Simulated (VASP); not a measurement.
# NaNiO2 (R-3m) in VASP: settings compared, part 2 of 2

VASP 6.6.1. The steps go on from the part before.

## (4) Single point, PBEsol, collinear spin, ferromagnetic start

This run uses another cell than the first one, of 9.70 Å³/atom.

Input file INCAR:

```
ALGO     = Normal         # electronic algorithm
EDIFF    = 1E-6           # SCF threshold, eV
ENCUT    = 520            # plane-wave cutoff, eV
GGA      = PS             # functional
ISIF     = 2              # what is computed and relaxed
ISMEAR   = -1             # smearing method
ISPIN    = 2              # spin polarisation
LASPH    = T              # aspherical terms in the spheres
LCHARG   = T              # write CHGCAR
LELF     = T              # ELF
LMAXMIX  = 4              # l up to which the mixer works
LORBIT   = 11             # projections on sites
LREAL    = F              # projectors in reciprocal space
LVHAR    = T            
LWAVE    = F              # write WAVECAR
MAGMOM   = 0 2 0 0        # initial moments
NBANDS   = 26             # bands
NELM     = 150            # most SCF steps
PREC     = Accurate       # precision mode
SIGMA    = 0.1            # smearing width, eV
```

Input file KPOINTS:

```
k-points
0
Gamma
  10 10 10
```

Input file POSCAR:

```
NaNiO2
1.0
    1.4736923898      0.8508366979      5.1592452582
   -1.4736923898      0.8508366979      5.1592452582
    0.0000000000     -1.7016733959      5.1592452582
Na Ni O
1 1 2
Direct
    0.5000000000      0.5000000000      0.5000000000
    0.0000000000      0.0000000000      0.0000000000
    0.2700731843      0.2700731843      0.2700731843
    0.7299268157      0.7299268157      0.7299268157
```

Potentials or basis: VASP PAW PBE potentials, release 64 (Na_pv, Ni, O).

Command:

```console
$ cat potpaw_PBE.64/Na_pv/POTCAR potpaw_PBE.64/Ni/POTCAR potpaw_PBE.64/O/POTCAR > POTCAR
$ mpirun -np 1 vasp_std > vasp.out
```

OUTCAR:

```text
EDIFF = 1E-6
   ENCUT = 520
   GGA = PS
   ISIF = 2
   ISMEAR = -1
   ISPIN = 2
   LASPH = T
   LORBIT = 11
   LREAL = F
   NELM = 150
   PREC = Accurate

 ion  position               nearest neighbor table
   1  0.500  0.500  0.500-   3 2.34   4 2.34   3 2.34   3 2.34   4 2.34   4 2.34
   2  0.000  0.000  0.000-   4 1.96   3 1.96   4 1.96   4 1.96   3 1.96   3 1.96
   3  0.270  0.270  0.270-   2 1.96   2 1.96   2 1.96   1 2.34   1 2.34   1 2.34
   4  0.730  0.730  0.730-   2 1.96   2 1.96   2 1.96   1 2.34   1 2.34   1 2.34

  LATTYP: Found a trigonal (rhomboedric) cell.
 ALAT       =     5.4326332455
 COS(alpha) =     0.8528287755

  Lattice vectors:

 A1 = (   1.4736923898,   0.8508366979,   5.1592452582)
 A2 = (  -1.4736923898,   0.8508366979,   5.1592452582)
 A3 = (   0.0000000000,  -1.7016733959,   5.1592452582)

Analysis of symmetry for initial positions (statically):
=====================================================================
 Subroutine PRICEL returns:
 Original cell was already a primitive cell.

 Routine SETGRP: Setting up the symmetry group for a
 trigonal (rhombohedral) supercell.

 Subroutine GETGRP returns: Found 12 space group operations
 (whereof 12 operations were pure point group operations)
 out of a pool of 12 trial point group operations.

The static configuration has the point symmetry D_3d.

Analysis of symmetry for dynamics (positions and initial velocities):
=====================================================================
 Subroutine PRICEL returns:
 Original cell was already a primitive cell.

 Routine SETGRP: Setting up the symmetry group for a
 trigonal (rhombohedral) supercell.

 Subroutine GETGRP returns: Found 12 space group operations
 (whereof 12 operations were pure point group operations)
[... 156 lines left out ...]

 number of electron      29.0000016 magnetization       0.9948663

 Free energy of the ion-electron system (eV)
  ---------------------------------------------------
  ext. energy  EPLUGINS =         0.00000000
  ---------------------------------------------------
  free energy    TOTEN  =       -22.58538782 eV

  energy without entropy =      -22.51593946  energy(sigma->0) =      -22.55066364

 E-fermi :   5.2274     XC(G=0): -11.6059

 val. band max:        5.2250872745   @ k =  -0.2000   0.3000   0.1000
 cond. band min:       5.2277684104   @ k =  -0.3000   0.2000   0.0000
 fundamental gap:      0.0026811359
 Fermi energy:         5.2274205966

 spin component 1

 k-point     1 :       0.0000    0.0000    0.0000
  band No.  band energies     occupation
      1     -17.7037      1.00000
      2     -17.5191      1.00000
      3     -17.5191      1.00000
      4     -14.5423      1.00000
      5     -12.6495      1.00000
      6      -1.4600      1.00000
[... 685 lines left out ...]
     25      24.1071      0.00000
     26      24.3810      0.00000

 [... further k-points ...]

 spin component 2

 k-point     1 :       0.0000    0.0000    0.0000
  band No.  band energies     occupation
      1     -17.6899      1.00000
      2     -17.5114      1.00000
      3     -17.5114      1.00000
      4     -14.3600      1.00000
      5     -12.4608      1.00000
      6      -1.2463      1.00000
[... 685 lines left out ...]
     25      24.2221      0.00000
     26      24.5213      0.00000

 [... further k-points ...]
[... 5 lines left out ...]
  --------------------------------------------------------------------------------------
  -------------------------------------------------------------------------------------
  Total        0.0690067      0.0690067      0.0750772      0.0000000     -0.0000000      0.0000000
  in kB        2.8484673      2.8484673      3.0990466      0.0000000     -0.0000000      0.0000000
  external PRESSURE =       2.9319937 kB  Pullay stress =       0.0000000 kB

 VOLUME and BASIS-vectors are now :
 -----------------------------------------------------------------------------
  energy-cutoff  :      520.00
  volume of cell :       38.81
      direct lattice vectors                 reciprocal lattice vectors
     1.473692390  0.850836698  5.159245258     0.339283831  0.195885611  0.064608933
    -1.473692390  0.850836698  5.159245258    -0.339283831  0.195885611  0.064608933
     0.000000000 -1.701673396  5.159245258     0.000000000 -0.391771223  0.064608933

 POSITION                                       TOTAL-FORCE (eV/Angst)
 -----------------------------------------------------------------------------------
      0.00000     -0.00000      7.73887         0.000000      0.000000      0.000000
      0.00000      0.00000      0.00000        -0.000000      0.000000      0.000000
      0.00000     -0.00000      4.18012        -0.000000      0.000000     -0.015030
      0.00000     -0.00000     11.29761        -0.000000     -0.000000      0.015030
 -----------------------------------------------------------------------------------
    total drift:                                0.000000     -0.000000      0.000000

  FREE ENERGIE OF THE ION-ELECTRON SYSTEM (eV)
  ---------------------------------------------------
  free  energy   TOTEN  =       -22.5853878202 eV

  energy  without entropy=      -22.5159394572  energy(sigma->0) =      -22.55066364

 total charge

# of ion       s       p       d       tot
------------------------------------------
    1        0.072   6.011   0.000   6.083
    2        0.433   0.619   8.213   9.265
    3        1.562   3.392   0.000   4.955
    4        1.562   3.392   0.000   4.955
--------------------------------------------------
tot          3.629  13.415   8.213  25.258

 magnetization (x)

# of ion       s       p       d       tot
------------------------------------------
    1        0.005   0.004   0.000   0.009
    2       -0.003  -0.001   0.722   0.718
    3        0.013   0.089   0.000   0.102
    4        0.013   0.089   0.000   0.102
--------------------------------------------------
tot          0.028   0.182   0.722   0.932
```

OSZICAR:

```text
N       E                     dE             d eps       ncg     rms          rms(c)
DAV:   1     0.265674888926E+03    0.26567E+03   -0.13625E+04 12476   0.144E+03
DAV:   2    -0.400043972845E+01   -0.26968E+03   -0.24396E+03 12670   0.370E+02
DAV:   3    -0.287891000156E+02   -0.24789E+02   -0.24098E+02 13680   0.115E+02
DAV:   4    -0.292633570361E+02   -0.47426E+00   -0.47299E+00 13966   0.165E+01
DAV:   5    -0.292731797549E+02   -0.98227E-02   -0.98215E-02 14682   0.232E+00    0.250E+01
DAV:   6    -0.293493519762E+02   -0.76172E-01   -0.11848E+02 15516   0.103E+02    0.392E+01
DAV:   7    -0.224732639224E+02    0.68761E+01   -0.26259E+01 13642   0.736E+01    0.793E+00
DAV:   8    -0.226076472841E+02   -0.13438E+00   -0.13899E+00 13234   0.816E+00    0.479E+00
DAV:   9    -0.225909507396E+02    0.16697E-01   -0.79274E-02 15678   0.429E+00    0.191E+00
DAV:  10    -0.225842494268E+02    0.67013E-02   -0.14993E-02 15154   0.113E+00    0.609E-01
DAV:  11    -0.225851543366E+02   -0.90491E-03   -0.19871E-03 16260   0.519E-01    0.163E-01
DAV:  12    -0.225853570369E+02   -0.20270E-03   -0.56858E-04 14836   0.234E-01    0.591E-02
DAV:  13    -0.225853806955E+02   -0.23659E-04   -0.74020E-05 14628   0.120E-01    0.226E-02
DAV:  14    -0.225853861989E+02   -0.55034E-05   -0.15244E-05 15116   0.406E-02    0.104E-02
DAV:  15    -0.225853876530E+02   -0.14541E-05   -0.18366E-06 11230   0.156E-02    0.352E-03
DAV:  16    -0.225853878202E+02   -0.16722E-06   -0.47218E-07  8408   0.899E-03
   1 F= -.22585388E+02 E0= -.22550664E+02  d E =-.694484E-01  mag=     0.9948
```

Wall time 5.5 min (1 thread of Intel Xeon 6975P-C (Granite Rapids), shared host); peak memory 0.4 GiB.

What came out:

```
Free energy                                           : -22.5854 eV
Pressure                                              : 0.3 GPa
Largest force                                         : 0.015 eV/Å
Band gap on the k mesh                                : zero (filled and empty bands overlap)
Net moment                                            : 0.99 μB per cell
Site moments                                          : Na +0.01; Ni +0.72; O +0.10 μB
Valence electrons inside the program's atomic spheres : Na 6.08; Ni 9.27; O 4.96
```

Forces in eV/Å, atoms in the order of the input:
```
Na   0.000  0.000  0.000
Ni   0.000  0.000  0.000
O    0.000  0.000 -0.015
O    0.000  0.000  0.015
```

Levels at points of the mesh, in eV from the Fermi level:
Spin up:
```csv
k point,band 12,band 13,band 14,band 15,band 16,band 17,band 18,band 19
"(0.00, 0.00, 0.00)",-2.27,-2.27,-1.51,0.57,0.57,3.35,7.35,9.47
"(0.50, 0.00, 0.00)",-2.38,-2.15,-1.75,-0.14,0.47,8.24,8.60,9.81
"(0.50, 0.50, 0.00)",-2.45,-2.15,-1.78,0.02,0.48,6.92,8.82,9.71
"(0.50, 0.50, 0.50)",-2.33,-2.33,-1.37,0.61,0.61,5.27,6.10,8.96
```
Spin down:
```csv
k point,band 10,band 11,band 12,band 13,band 14,band 15,band 16,band 17,band 18,band 19
"(0.00, 0.00, 0.00)",-2.10,-2.10,-1.99,-1.99,-1.02,1.38,1.38,3.47,7.43,9.70
"(0.50, 0.00, 0.00)",-3.58,-3.29,-1.75,-1.57,-1.29,0.80,1.27,8.39,8.72,9.92
"(0.50, 0.50, 0.00)",-3.58,-2.97,-1.84,-1.57,-1.31,0.95,1.28,7.02,8.95,9.87
"(0.50, 0.50, 0.50)",-2.17,-2.17,-1.98,-1.98,-0.91,1.43,1.43,5.41,6.29,9.04
```

Caveat: the PAW data sets were made with another functional, which shifts forces and pressure a little; a cell with one magnetic atom can't hold antiferromagnetic order, which such compounds often take; semilocal functionals often make such compounds metallic where correlation or magnetic order opens a gap, which also shifts bond lengths.

## (5) Overview

| level | potentials or basis | cell | gap on the mesh (eV) | pressure (GPa) | moment (μB) | largest force (eV/Å) |
| --- | --- | --- | --- | --- | --- | --- |
| LDA | VASP PAW LDA potentials, release 64 (Na_pv, Ni, O) | a = 5.330 Å, angles 31.7°, 4 atoms, atomic positions A | none | 0.4 | 0.96 | 0.03 |
| PBEsol+D3(BJ) | VASP PAW PBE potentials, release 64 (Na_pv, Ni, O) | a = 5.370 Å, angles 31.6°, 4 atoms, atomic positions B | none | 0.3 | 1.00 | 0.01 |
| PBEsol | VASP PAW PBE potentials, release 64 (Na_pv, Ni, O) | a = 5.433 Å, angles 31.5°, 4 atoms, atomic positions C | none | 0.3 | 0.99 | 0.02 |

Alike in all rows: task single point; spin collinear, ferromagnetic start; k mesh 10 × 10 × 10; cutoff (eV) 520; smearing fermi-dirac 0.1 eV.

Caveats: a cell with one magnetic atom can't hold antiferromagnetic order, which such compounds often take; semilocal functionals often make such compounds metallic where correlation or magnetic order opens a gap, which also shifts bond lengths; the PAW data sets were made with another functional, which shifts forces and pressure a little (at least some runs).

Total energies depend on the potentials used, so only differences within one code and one set of settings carry meaning.
